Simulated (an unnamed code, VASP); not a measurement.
# Cross-check of HfN between VASP and the unnamed code

One calculation is typed for both programs; each brings its own data sets. How far apart do they land? The cell is taken from a series of runs on this material, whose earlier steps may have relaxed, scaled, displaced or heated it; both programs get it as it stands.

Method: plane waves, with VASP 6.6.1 beside it; PBEsol, in the unnamed code.

## (1) Set-up

The structure is cubic, space group F-43m (No. 216). The conventional cell has a = 4.867 Å, b = 4.867 Å, c = 4.867 Å, α = 90.00°, β = 90.00°, γ = 90.00°. Nearest to Hf lie 4 N at 2.11 Å. N has 4 Hf at 2.11 Å nearest. Farther neighbours and most contacts between anions are not listed.

As a file:

```cif
data_structure
_symmetry_space_group_name_H-M 'P 1'
_symmetry_Int_Tables_number 1
_cell_length_a 3.4413
_cell_length_b 3.4413
_cell_length_c 3.4413
_cell_angle_alpha 60.000
_cell_angle_beta 60.000
_cell_angle_gamma 60.000
_cell_volume 28.82
loop_
_atom_site_label
_atom_site_type_symbol
_atom_site_fract_x
_atom_site_fract_y
_atom_site_fract_z
_atom_site_occupancy
Hf1 Hf 0.00000 0.00000 0.00000 1
N2 N 0.75000 0.75000 0.75000 1
```

## (2) VASP: zone-centre phonons, PBEsol

Second derivatives magnify differences that forces hide, and they need a tight electronic threshold.

Lines of VASP's logs that name or quote its potential files are left out.

INCAR reads:

```
SYSTEM = HfN
PREC = Accurate
ENCUT = 600
EDIFF = 1E-08
NELM = 120
ISMEAR = 1
SIGMA = 0.15
LREAL = .FALSE.
ALGO = Normal
GGA = PS
NBANDS = 13
LASPH = .TRUE.
LORBIT = 11
LWAVE = .FALSE.
LCHARG = .FALSE.
ISIF = 2
IBRION = 8
GGA_COMPAT = .FALSE.
KPAR = 2
```

POSCAR reads:

```
HfN
1.0
    0.0000000000      2.4333767295      2.4333767295
    2.4333767295      0.0000000000      2.4333767295
    2.4333767295      2.4333767295      0.0000000000
Hf N
1 1
Direct
    0.0000000000      0.0000000000      0.0000000000
    0.7500000000      0.7500000000      0.7500000000
```

KPOINTS reads:

```
Automatic mesh
0
Gamma
16 16 16
0 0 0
```

Potentials, in the order of the species: Hf_pv and N (PBE family, release 64).

Run with:

```sh
> mpirun -np 2 vasp_std
```

Numbers of over 12 decimals in the logs are rounded to 6 here.

What it wrote:

```text
[banner, memory and clock lines left out]
running    2 mpi-ranks, on    1 nodes
 distrk:  each k-point on    1 cores,    2 groups
 distr:  one band on    1 cores,    1 groups

 POSCAR found type information on POSCAR HfN
 POSCAR found :  2 types and       2 ions
|                                                                             |
|               ----> ADVICE to this user running VASP <----                  |
|                                                                             |
|     You enforced a specific xc type in the INCAR file but a different       |
|     [... a line on the potential file left out ...]
|     I HOPE YOU KNOW WHAT YOU ARE DOING!                                     |
|                                                                             |

 LDA part: xc-table for (Slater+PW92), standard interpolation
 POSCAR, INCAR and KPOINTS ok, starting setup
 FFT: planning ... GRIDC
 FFT: planning ... GRID_SOFT
 FFT: planning ... GRID
 WAVECAR not read
 entering main loop
       N       E                     dE             d eps       ncg     rms          rms(c)
DAV:   1     0.455514722360E+02    0.45551E+02   -0.84993E+03  3778   0.118E+03
DAV:   2    -0.227341416041E+02   -0.68286E+02   -0.64112E+02  5026   0.262E+02
DAV:   3    -0.255549435201E+02   -0.28208E+01   -0.28059E+01  4815   0.456E+01
DAV:   4    -0.255735352903E+02   -0.18592E-01   -0.18585E-01  4163   0.418E+00
DAV:   5    -0.255737286162E+02   -0.19333E-03   -0.19332E-03  4729   0.385E-01    0.571E+01
DAV:   6    -0.223991498016E+02    0.31746E+01   -0.13077E+01  4567   0.263E+01    0.406E+01
DAV:   7    -0.222964290287E+02    0.10272E+00   -0.73752E-01  4093   0.772E+00    0.248E+01
DAV:   8    -0.222775564802E+02    0.18873E-01   -0.89871E-02  4260   0.292E+00    0.605E+00
DAV:   9    -0.222705135688E+02    0.70429E-02   -0.23007E-02  4205   0.117E+00    0.180E+00
DAV:  10    -0.222702836822E+02    0.22989E-03   -0.17950E-03  4561   0.389E-01    0.323E-01
DAV:  11    -0.222702480660E+02    0.35616E-04   -0.12589E-04  4240   0.112E-01    0.768E-02
DAV:  12    -0.222702455133E+02    0.25527E-05   -0.20863E-05  4666   0.376E-02    0.188E-02
DAV:  13    -0.222702453856E+02    0.12769E-06   -0.83780E-07  4308   0.936E-03    0.101E-02
DAV:  14    -0.222702453645E+02    0.21121E-07   -0.54508E-08  4795   0.218E-03    0.944E-04
DAV:  15    -0.222702453821E+02   -0.17566E-07   -0.91176E-09  2420   0.853E-04    0.783E-04
DAV:  16    -0.222702453841E+02   -0.20780E-08   -0.11259E-09  1890   0.384E-04
   1 F= -.22270245E+02 E0= -.22270413E+02  d E =0.503936E-03
 Linear response reoptimize wavefunctions to high precision
DAV:   1    -0.222702453816E+02    0.25295E-08   -0.94294E-11  2030   0.993E-05
DAV:   2    -0.222702453816E+02   -0.38654E-11   -0.11215E-11  1890   0.353E-05
 Linear response DOF=           2
 Linear response progress:
  Degree of freedom:   1/  2
       N       E                     dE             d eps       ncg     rms          rms(c)
RMM:   1    -0.219844712346E+00   -0.21984E+00    0.35055E+00 17614   0.123E+01
RMM:   2    -0.214715377132E+00    0.51293E-02   -0.33315E-02 24594   0.141E+00    0.985E-01
RMM:   3    -0.214078180665E+00    0.63720E-03   -0.11143E-03 31230   0.173E-01    0.526E-01
RMM:   4    -0.213464187816E+00    0.61399E-03   -0.11542E-04 33155   0.776E-02    0.194E-01
RMM:   5    -0.213217520247E+00    0.24667E-03   -0.16907E-05 34808   0.317E-02    0.266E-02
RMM:   6    -0.213218759384E+00   -0.12391E-05   -0.27012E-06 33507   0.116E-02    0.160E-02
RMM:   7    -0.213217224725E+00    0.15347E-05   -0.28907E-07 36918   0.279E-03    0.152E-02
RMM:   8    -0.213213496225E+00    0.37285E-05    0.26405E-07 34491   0.111E-03    0.148E-03
RMM:   9    -0.213213469586E+00    0.26639E-07   -0.14874E-06 38122   0.473E-04    0.127E-03
RMM:  10    -0.213213845258E+00   -0.37567E-06   -0.21827E-06 34707   0.158E-04    0.146E-04
RMM:  11    -0.213213844882E+00    0.37610E-09   -0.92506E-07 37088   0.629E-05    0.529E-05
RMM:  12    -0.213213882622E+00   -0.37740E-07   -0.57749E-07 37981   0.245E-05    0.243E-05
RMM:  13    -0.213213887922E+00   -0.53004E-08   -0.26961E-07 36207   0.913E-06    0.225E-05
RMM:  14    -0.213213894939E+00   -0.70170E-08   -0.13309E-07 29404   0.447E-06    0.183E-06
RMM:  15    -0.213213896298E+00   -0.13590E-08   -0.56758E-08 24764   0.247E-06    0.213E-06
 first order change of Fermi-energy   0.17287E-04
 force on displaced ion       1 direction 1 : -13.136   0.000   0.000
 Linear response progress:
  Degree of freedom:   2/  2
       N       E                     dE             d eps       ncg     rms          rms(c)
RMM:   1    -0.235813610173E+00   -0.23581E+00    0.16178E-01 37072   0.308E+00
RMM:   2    -0.233221081023E+00    0.25925E-02   -0.41887E-03 25480   0.467E-01    0.925E-01
RMM:   3    -0.234102372848E+00   -0.88129E-03   -0.98855E-04 24323   0.197E-01    0.537E-01
RMM:   4    -0.235839955710E+00   -0.17376E-02   -0.73136E-04 24269   0.176E-01    0.583E-02
RMM:   5    -0.235607557655E+00    0.23240E-03   -0.35967E-05 27532   0.406E-02    0.187E-02
RMM:   6    -0.235582038211E+00    0.25519E-04   -0.22914E-06 28585   0.688E-03    0.129E-02
RMM:   7    -0.235572029797E+00    0.10008E-04   -0.10549E-07 28364   0.190E-03    0.876E-03
RMM:   8    -0.235574974081E+00   -0.29443E-05   -0.15287E-08 28671   0.101E-03    0.466E-04
RMM:   9    -0.235574889325E+00    0.84756E-07   -0.10441E-09 30681   0.149E-04    0.221E-04
RMM:  10    -0.235575181765E+00   -0.29244E-06    0.27154E-09 29818   0.905E-05    0.115E-04
RMM:  11    -0.235575030197E+00    0.15157E-06    0.68851E-09 28389   0.225E-05    0.131E-05
RMM:  12    -0.235575025779E+00    0.44180E-08   -0.55905E-09 28861   0.527E-06    0.146E-05
 first order change of Fermi-energy   0.31152E-04
 force on displaced ion       2 direction 1 : -13.143   0.000   0.000
 Linear response finished
```

From OUTCAR (step 2):

```text
ion  position               nearest neighbor table
   1  0.000  0.000  0.000-   2 2.11   2 2.11   2 2.11   2 2.11
   2  0.750  0.750  0.750-   1 2.11   1 2.11   1 2.11   1 2.11

  LATTYP: Found a face centered cubic cell.
 ALAT       =     4.8667534590

 Subroutine GETGRP returns: Found 24 space group operations
 (whereof 24 operations were pure point group operations)

The static configuration has the point symmetry T_d .

 Found    145 irreducible k-points:

   k-points           NKPTS =    145   k-points in BZ     NKDIM =    145   number of bands    NBANDS=     13

   dimension x,y,z NGX =    28 NGY =   28 NGZ =   28
   dimension x,y,z NGXF=    56 NGYF=   56 NGZF=   56

   ENCUT  =  600.0 eV  44.10 Ry    6.64 a.u.   6.87  6.87  6.87*2*pi/ulx,y,z

   NELECT =      15.0000    total number of electrons

 k-points in reciprocal lattice and weights: Automatic mesh
   0.00000000  0.00000000  0.00000000       0.000
   0.06250000  0.00000000  0.00000000       0.002
   0.12500000  0.00000000  0.00000000       0.002
   0.18750000  0.00000000  0.00000000       0.002
   0.25000000  0.00000000  0.00000000       0.002
   0.31250000  0.00000000  0.00000000       0.002
   0.37500000  0.00000000  0.00000000       0.002
   0.43750000  0.00000000  0.00000000       0.002
   0.50000000  0.00000000  0.00000000       0.001
[...]
-0.31250000  0.50000000  0.18750000       0.003
  -0.25000000  0.50000000  0.25000000       0.001

 average (electrostatic) potential at core
       1 -36.6222       2 -63.6689

  Total       -0.1674600     -0.1674600     -0.1674600     -0.0000000     -0.0000000      0.0000000
  in kB       -9.3102992     -9.3102992     -9.3102992     -0.0000000     -0.0000000      0.0000000
  external PRESSURE =      -9.3102992 kB  Pullay stress =       0.0000000 kB

  energy-cutoff  :      600.00
  volume of cell :       28.82
      direct lattice vectors                 reciprocal lattice vectors
     0.000000000  2.433376729  2.433376729    -0.205475788  0.205475788  0.205475788
     2.433376729  0.000000000  2.433376729     0.205475788 -0.205475788  0.205475788
     2.433376729  2.433376729  0.000000000     0.205475788  0.205475788 -0.205475788

 POSITION                                       TOTAL-FORCE (eV/Angst)
 -----------------------------------------------------------------------------------
      0.00000      0.00000      0.00000        -0.000000     -0.000000     -0.000000
      3.65007      3.65007      3.65007         0.000000      0.000000      0.000000
 -----------------------------------------------------------------------------------
    total drift:                                0.000000      0.000000      0.000000

 Eigenvectors and eigenvalues of the dynamical matrix
 ----------------------------------------------------

   1 f  =   15.729032 THz    98.828425 2PiTHz  524.664045 cm-1    65.050022 meV
             X         Y         Z           dx          dy          dz
      0.000000  0.000000  0.000000     0.000000    0.269629    0.000000
      3.650065  3.650065  3.650065     0.000000   -0.962964    0.000000

   2 f  =   15.729032 THz    98.828425 2PiTHz  524.664045 cm-1    65.050022 meV
             X         Y         Z           dx          dy          dz
      0.000000  0.000000  0.000000    -0.269629    0.000000    0.000000
      3.650065  3.650065  3.650065     0.962964    0.000000    0.000000

   3 f  =   15.729032 THz    98.828425 2PiTHz  524.664045 cm-1    65.050022 meV
             X         Y         Z           dx          dy          dz
      0.000000  0.000000  0.000000     0.000000    0.000000   -0.269629
      3.650065  3.650065  3.650065     0.000000    0.000000    0.962964

   4 f/i=    0.001085 THz     0.006816 2PiTHz    0.036186 cm-1     0.004486 meV
             X         Y         Z           dx          dy          dz
      0.000000  0.000000  0.000000     0.962964    0.000000    0.000000
      3.650065  3.650065  3.650065     0.269629    0.000000    0.000000

   5 f/i=    0.001085 THz     0.006816 2PiTHz    0.036186 cm-1     0.004486 meV
             X         Y         Z           dx          dy          dz
      0.000000  0.000000  0.000000     0.000000    0.000000    0.962964
      3.650065  3.650065  3.650065     0.000000    0.000000    0.269629

   6 f/i=    0.001085 THz     0.006816 2PiTHz    0.036186 cm-1     0.004486 meV
             X         Y         Z           dx          dy          dz
      0.000000  0.000000  0.000000     0.000000   -0.962964    0.000000
      3.650065  3.650065  3.650065     0.000000   -0.269629    0.000000

 ELASTIC MODULI CONTR FROM IONIC RELAXATION (kBar)
 Direction    XX          YY          ZZ          XY          YZ          ZX
 --------------------------------------------------------------------------------
 XX          -0.0000     -0.0000     -0.0000     -0.0000     -0.0000     -0.0000
 YY          -0.0000     -0.0000     -0.0000     -0.0000     -0.0000      0.0000
 ZZ          -0.0000     -0.0000     -0.0000     -0.0000     -0.0000     -0.0000
 XY          -0.0000     -0.0000     -0.0000   -492.9874     -0.0000      0.0000
 YZ          -0.0000     -0.0000     -0.0000      0.0000   -492.9874      0.0000
 ZX          -0.0000      0.0000     -0.0000      0.0000      0.0000   -492.9874
 --------------------------------------------------------------------------------
```

(Part 1 of 2 ends here.)

[Lines on the potential files, build, host, timing and source positions are cut from VASP's logs without a mark.]

[Logs are printed without paths, hosts, clocks, repeated set-up lines and the standing remarks that a program may print on its own settings, such as how far it seeks lower states.]

[Hosts, paths, dates, database ids (printed as entryN), source tags and the programs' standing remarks are cut or masked in the printed files.]

[VASP runs that did not converge can be left out without a line of their own.]
